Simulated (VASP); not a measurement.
## HgS: electric field gradients

Wanted: the field gradients at the nuclei of HgS. The cell has space group P3_221, a computed entry that need not be the common form of this compound. The start is a computed cell from the Materials Project.

Main program and level: VASP 6.6.1; PBEsol; plane waves and PAW (Hg, S), in the first sound run; inputs show where later runs differ.

## (1) The starting structure

The structure is trigonal, space group P3_221 (No. 154). The conventional cell has a = 4.431 Å, b = 4.431 Å, c = 9.746 Å, α = 90.00°, β = 90.00°, γ = 120.00°. Hg has 2 S at 2.39 Å nearest. Nearest to S lie 2 Hg at 2.39 Å. Farther neighbours and most contacts between anions are not listed.

Coordinates:

```xyz
6
Lattice="4.4307 0.0000 0.0000 -2.2154 3.8371 0.0000 0.0000 0.0000 9.7456" Properties=species:S:1:pos:R:3 pbc="T T T"
Hg    1.0702    0.0000    6.4971
Hg    1.6802    2.9103    0.0000
Hg   -0.5351    0.9269    3.2485
S     2.4080    0.0000    1.6243
S     1.0113    1.7517    4.8728
S    -1.2040    2.0854    8.1213
```

## (2) Relaxation

The atoms are relaxed first inside the given cell, which is kept (ISIF = 2), since local probes depend on the positions.

Input file INCAR:

```
SYSTEM = HgS
PREC = Accurate
ENCUT = 400
EDIFF = 1E-06
NELM = 100
ISMEAR = 0
SIGMA = 0.05
LREAL = .FALSE.
ALGO = Normal
GGA = PS
NBANDS = 33
LWAVE = .FALSE.
LCHARG = .FALSE.
KPAR = 2
IBRION = 2
NSW = 60
ISIF = 2
EDIFFG = -0.01
```

Input file POSCAR:

```
HgS
1.0
    4.4307081365      0.0000000000      0.0000000000
   -2.2153540683      3.8371058030      0.0000000000
    0.0000000000      0.0000000000      9.7455910000
Hg S
3 3
Direct
    0.2415500000      0.0000000000      0.6666666700
    0.7584500000      0.7584500000      0.0000000000
    0.0000000000      0.2415500000      0.3333333300
    0.5434880000      0.0000000000      0.1666666700
    0.4565120000      0.4565120000      0.5000000000
    0.0000000000      0.5434880000      0.8333333300
```

Input file KPOINTS:

```
Automatic mesh
0
Gamma
5 5 2
0 0 0
```

Potentials, in the order of the species: Hg and S (PBE family, release 64).

The run is started by

```sh
$ mpirun -np 2 vasp_std
```

Output:

```text
[banner, memory and clock lines left out]
running    2 mpi-ranks, on    1 nodes
 distrk:  each k-point on    1 cores,    2 groups
 distr:  one band on    1 cores,    1 groups

 POSCAR found type information on POSCAR HgS
 POSCAR found :  2 types and       6 ions
|                                                                             |
|               ----> ADVICE to this user running VASP <----                  |
|                                                                             |
|     You enforced a specific xc type in the INCAR file but a different       |
|     [... a line on the potential file left out ...]
|     I HOPE YOU KNOW WHAT YOU ARE DOING!                                     |
|                                                                             |

 LDA part: xc-table for (Slater+PW92), standard interpolation
 POSCAR, INCAR and KPOINTS ok, starting setup
 FFT: planning ... GRIDC
 FFT: planning ... GRID_SOFT
 FFT: planning ... GRID
 WAVECAR not read
 entering main loop
       N       E                     dE             d eps       ncg     rms          rms(c)
DAV:   1     0.338354991287E+03    0.33835E+03   -0.22215E+04   660   0.120E+03
DAV:   2     0.259332961025E+01   -0.33576E+03   -0.32711E+03   751   0.318E+02
DAV:   3    -0.170596170592E+02   -0.19653E+02   -0.19533E+02   803   0.749E+01
DAV:   4    -0.173055917122E+02   -0.24597E+00   -0.24570E+00   744   0.877E+00
DAV:   5    -0.173098419821E+02   -0.42503E-02   -0.42489E-02   799   0.115E+00    0.150E+01
DAV:   6    -0.155865612438E+02    0.17233E+01   -0.46466E+00   839   0.198E+01    0.119E+01
DAV:   7    -0.155837092089E+02    0.28520E-02   -0.14023E+00   763   0.534E+00    0.509E+00
DAV:   8    -0.155606228389E+02    0.23086E-01   -0.15644E-01   730   0.317E+00    0.736E-01
DAV:   9    -0.155573982886E+02    0.32246E-02   -0.23426E-02   763   0.133E+00    0.193E-01
DAV:  10    -0.155576008901E+02   -0.20260E-03   -0.14407E-03   743   0.207E-01    0.161E-01
DAV:  11    -0.155576763433E+02   -0.75453E-04   -0.68619E-04   735   0.191E-01    0.508E-02
DAV:  12    -0.155576601215E+02    0.16222E-04   -0.11929E-04   748   0.756E-02    0.259E-02
DAV:  13    -0.155576619450E+02   -0.18235E-05   -0.65415E-06   715   0.175E-02    0.178E-02
DAV:  14    -0.155576608860E+02    0.10590E-05   -0.45194E-06   584   0.175E-02    0.594E-03
DAV:  15    -0.155576610824E+02   -0.19637E-06   -0.10523E-06   343   0.457E-03
   1 F= -.15557661E+02 E0= -.15557661E+02  d E =-.155577E+02
 curvature:   0.00 expect dE= 0.000E+00 dE for cont linesearch  0.000E+00
 trial: gam= 0.00000 g(F)=  0.889E-02 g(S)=  0.000E+00 ort = 0.000E+00 (trialstep = 0.100E+01)
 search vector abs. value=  0.889E-02
 bond charge predicted
       N       E                     dE             d eps       ncg     rms          rms(c)
DAV:   1    -0.155630701235E+02   -0.54092E-02   -0.48246E-01   660   0.277E+00    0.500E-01
DAV:   2    -0.155650176353E+02   -0.19475E-02   -0.22024E-02   759   0.644E-01    0.185E-01
DAV:   3    -0.155649579314E+02    0.59704E-04   -0.28447E-04   763   0.899E-02    0.111E-01
DAV:   4    -0.155649334684E+02    0.24463E-04   -0.17528E-04   722   0.531E-02    0.266E-02
DAV:   5    -0.155649357116E+02   -0.22432E-05   -0.32239E-05   681   0.228E-02    0.190E-02
DAV:   6    -0.155649354905E+02    0.22110E-06   -0.51425E-07   464   0.363E-03
   2 F= -.15564935E+02 E0= -.15564935E+02  d E =-.727441E-02
[...]
3 F= -.15569630E+02 E0= -.15569630E+02  d E =-.119689E-01
[...]
4 F= -.15569648E+02 E0= -.15569648E+02  d E =-.119864E-01
[...]
5 F= -.15570713E+02 E0= -.15570713E+02  d E =-.106577E-02
[...]
6 F= -.15573129E+02 E0= -.15573129E+02  d E =-.348188E-02
[...]
7 F= -.15574402E+02 E0= -.15574402E+02  d E =-.475466E-02
 curvature:  -5.67 expect dE=-0.129E-03 dE for cont linesearch -0.128E-03
 ZBRENT: bracketing found
 ZBRENT: interpolating
 opt :  11.3990  next Energy=   -15.574541 (dE=-0.489E-02)
 bond charge predicted
       N       E                     dE             d eps       ncg     rms          rms(c)
DAV:   1    -0.155741285649E+02    0.27402E-03   -0.13608E+00   660   0.551E+00    0.106E-01
DAV:   2    -0.155745689871E+02   -0.44042E-03   -0.46340E-03   787   0.406E-01    0.474E-02
DAV:   3    -0.155745429981E+02    0.25989E-04   -0.73093E-05   764   0.486E-02    0.296E-02
DAV:   4    -0.155745308988E+02    0.12099E-04   -0.37179E-05   774   0.280E-02    0.859E-03
DAV:   5    -0.155745309548E+02   -0.55986E-07   -0.29780E-06   624   0.800E-03
   8 F= -.15574531E+02 E0= -.15574531E+02  d E =-.488344E-02
 curvature:  -6.15 expect dE=-0.141E-04 dE for cont linesearch -0.760E-07
 trial: gam=-0.00914 g(F)=  0.229E-05 g(S)=  0.000E+00 ort =-0.339E-05 (trialstep = 0.335E+01)
 search vector abs. value=  0.243E-05
 reached required accuracy - stopping structural energy minimisation
```

Elapsed: 38 s, on 2 MPI ranks of Intel Xeon 6975P-C (Granite Rapids), shared host; peak memory 0.45 GiB.

Lines that name or quote the potential files are left out of all logs, and their timing lines are given in words.

Parts of OUTCAR (step 2):

```text
ion  position               nearest neighbor table
   1  0.242  0.000  0.667-   6 2.39   5 2.39   2 3.74   3 3.74
   2  0.758  0.758  0.000-   6 2.39   4 2.39   1 3.74   3 3.74
   3  0.000  0.242  0.333-   4 2.39   5 2.39   2 3.74   1 3.74
   4  0.543  0.000  0.167-   3 2.39   2 2.39
   5  0.457  0.457  0.500-   3 2.39   1 2.39
   6  0.000  0.543  0.833-   1 2.39   2 2.39

  LATTYP: Found a hexagonal cell.
 ALAT       =     4.4307081365
 C/A-ratio  =     2.1995560754

 Subroutine GETGRP returns: Found  6 space group operations
 (whereof  2 operations were pure point group operations)

The static configuration has the point symmetry C_2 .
 The point group associated with its full space group is D_3 .

 Found     10 irreducible k-points:

   k-points           NKPTS =     10   k-points in BZ     NKDIM =     10   number of bands    NBANDS=     33

   dimension x,y,z NGX =    30 NGY =   30 NGZ =   64
   dimension x,y,z NGXF=    60 NGYF=   60 NGZF=  128

   ENCUT  =  400.0 eV  29.40 Ry    5.42 a.u.   7.23  7.23 15.89*2*pi/ulx,y,z

   NELECT =      54.0000    total number of electrons

 k-points in reciprocal lattice and weights: Automatic mesh
   0.00000000  0.00000000  0.00000000       0.020
   0.20000000  0.00000000  0.00000000       0.120
   0.40000000  0.00000000  0.00000000       0.120
   0.20000000  0.20000000  0.00000000       0.120
   0.40000000  0.20000000  0.00000000       0.120
   0.00000000  0.00000000  0.50000000       0.020
   0.20000000  0.00000000  0.50000000       0.120
   0.40000000  0.00000000  0.50000000       0.120
   0.20000000  0.20000000  0.50000000       0.120
   0.40000000  0.20000000  0.50000000       0.120

 average (electrostatic) potential at core
       1 -41.5652       2 -41.5652       3 -41.5652       4 -89.9028       5 -89.9028
       6 -89.9028

 E-fermi :   0.9719

 k-point     1 :       0.0000    0.0000    0.0000
  band No.  band energies     occupation
    ...
     23      -0.4792      2.00000
     24      -0.4792      2.00000
     25       0.6702      2.00000
     26       0.7331      2.00000
     27       0.7331      2.00000
     28       2.5594      0.00000
     29       4.1999      0.00000
     30       4.1999      0.00000
     31       5.4260      0.00000
     32       5.4260      0.00000
    ...

 k-point     2 :       0.2000    0.0000    0.0000
  band No.  band energies     occupation
    ...
     23      -0.6210      2.00000
     24      -0.4173      2.00000
     25       0.1326      2.00000
     26       0.4338      2.00000
     27       0.6614      2.00000
     28       3.0582      0.00000
     29       4.3030      0.00000
     30       4.6717      0.00000
     31       4.8796      0.00000
     32       5.6479      0.00000
    ...

 k-point     3 :       0.4000    0.0000    0.0000
  band No.  band energies     occupation
    ...
     23      -1.3531      2.00000
     24      -0.7673      2.00000
     25      -0.0529      2.00000
     26       0.2603      2.00000
     27       0.4340      2.00000
     28       3.2402      0.00000
     29       3.8727      0.00000
     30       4.2222      0.00000
     31       4.3656      0.00000
     32       6.0503      0.00000
    ...

  Total       -1.7156192     -1.7156192     -1.9458303      0.0000000      0.0000000     -0.0000000
  in kB      -16.5900003    -16.5900003    -18.8161362      0.0000000      0.0000000     -0.0000000
  external PRESSURE =     -17.3320456 kB  Pullay stress =       0.0000000 kB

  energy-cutoff  :      400.00
  volume of cell :      165.69
      direct lattice vectors                 reciprocal lattice vectors
     4.430708136  0.000000000  0.000000000     0.225697557  0.130306545  0.000000000
    -2.215354068  3.837105803  0.000000000     0.000000000  0.260613090  0.000000000
     0.000000000  0.000000000  9.745591000     0.000000000  0.000000000  0.102610504

 POSITION                                       TOTAL-FORCE (eV/Angst)
 -----------------------------------------------------------------------------------
      1.02377      0.00000      6.49706        -0.000492     -0.000000     -0.000000
      1.70347      2.95049      0.00000         0.000246      0.000426     -0.000000
     -0.51189      0.88661      3.24853         0.000246     -0.000426      0.000000
      2.44831      0.00000      1.62427        -0.003947     -0.000000     -0.000000
      0.99120      1.71681      4.87280         0.001974      0.003418     -0.000000
     -1.22416      2.12030      8.12133         0.001974     -0.003418      0.000000
 -----------------------------------------------------------------------------------
    total drift:                               -0.000005      0.000044     -0.000000

  FREE ENERGIE OF THE ION-ELECTRON SYSTEM (eV)
  ---------------------------------------------------
  free  energy   TOTEN  =       -15.5745309548 eV

  energy  without entropy=      -15.5745309548  energy(sigma->0) =      -15.57453095

 reached required accuracy - stopping structural energy minimisation

[... 3 further parts left out ...]
```

The PAW data sets were made with PBE, which is usual practice but a small mismatch for other functionals. The run keeps the 6 symmetry operations of its start, so it cannot find a distortion of lower symmetry.

Relaxation path:

| step | energy less that of the first step (eV) | largest force (eV/Å) |
| --- | --- | --- |
| 1 | 0.0000 | 0.2466 |
| 2 | -0.0073 | 0.1528 |
| 3 | -0.0120 | 0.0742 |
| 4 | -0.0120 | 0.0762 |
| 5 | -0.0131 | 0.0680 |
| 6 | -0.0155 | 0.0415 |
| 7 | -0.0167 | 0.0121 |
| 8 | -0.0169 | 0.0039 |

The atoms that moved most (Å):

```
atom      dx      dy     dz  length
 Hg1  -0.046   0.000  0.000   0.046
 Hg2   0.023   0.040  0.000   0.046
 Hg3   0.023  -0.040  0.000   0.046
  S4   0.040   0.000  0.000   0.040
  S6  -0.020   0.035  0.000   0.040
  S5  -0.020  -0.035  0.000   0.040
```

The relaxed structure:

```
Hg S
1.0
     4.43071    0.00000    0.00000
    -2.21535    3.83711    0.00000
     0.00000    0.00000    9.74559
Hg S
3 3
Cartesian
  1.0238 0.0000 6.4971
  1.7035 2.9505 0.0000
  -0.5119 0.8866 3.2485
  2.4483 0.0000 1.6243
  0.9912 1.7168 4.8728
  -1.2242 2.1203 8.1213
```

Numbers from this step:

- free energy (TOTEN): -15.57 eV
- Fermi energy: 0.9719 eV
- pressure: -1.733 GPa

At PBEsol, with these data sets, the largest force is down to 0.0039 eV/Å.

[end of part 1 of 4]

[Lines on the potential files, build, host, timing and source positions are cut from VASP's logs without a mark.]

[Logs are printed without paths, hosts, clocks, repeated set-up lines and the standing remarks that a program may print on its own settings, such as how far it seeks lower states.]

[Hosts, paths, dates, database ids (printed as entryN), source tags and the programs' standing remarks are cut or masked in the printed files.]
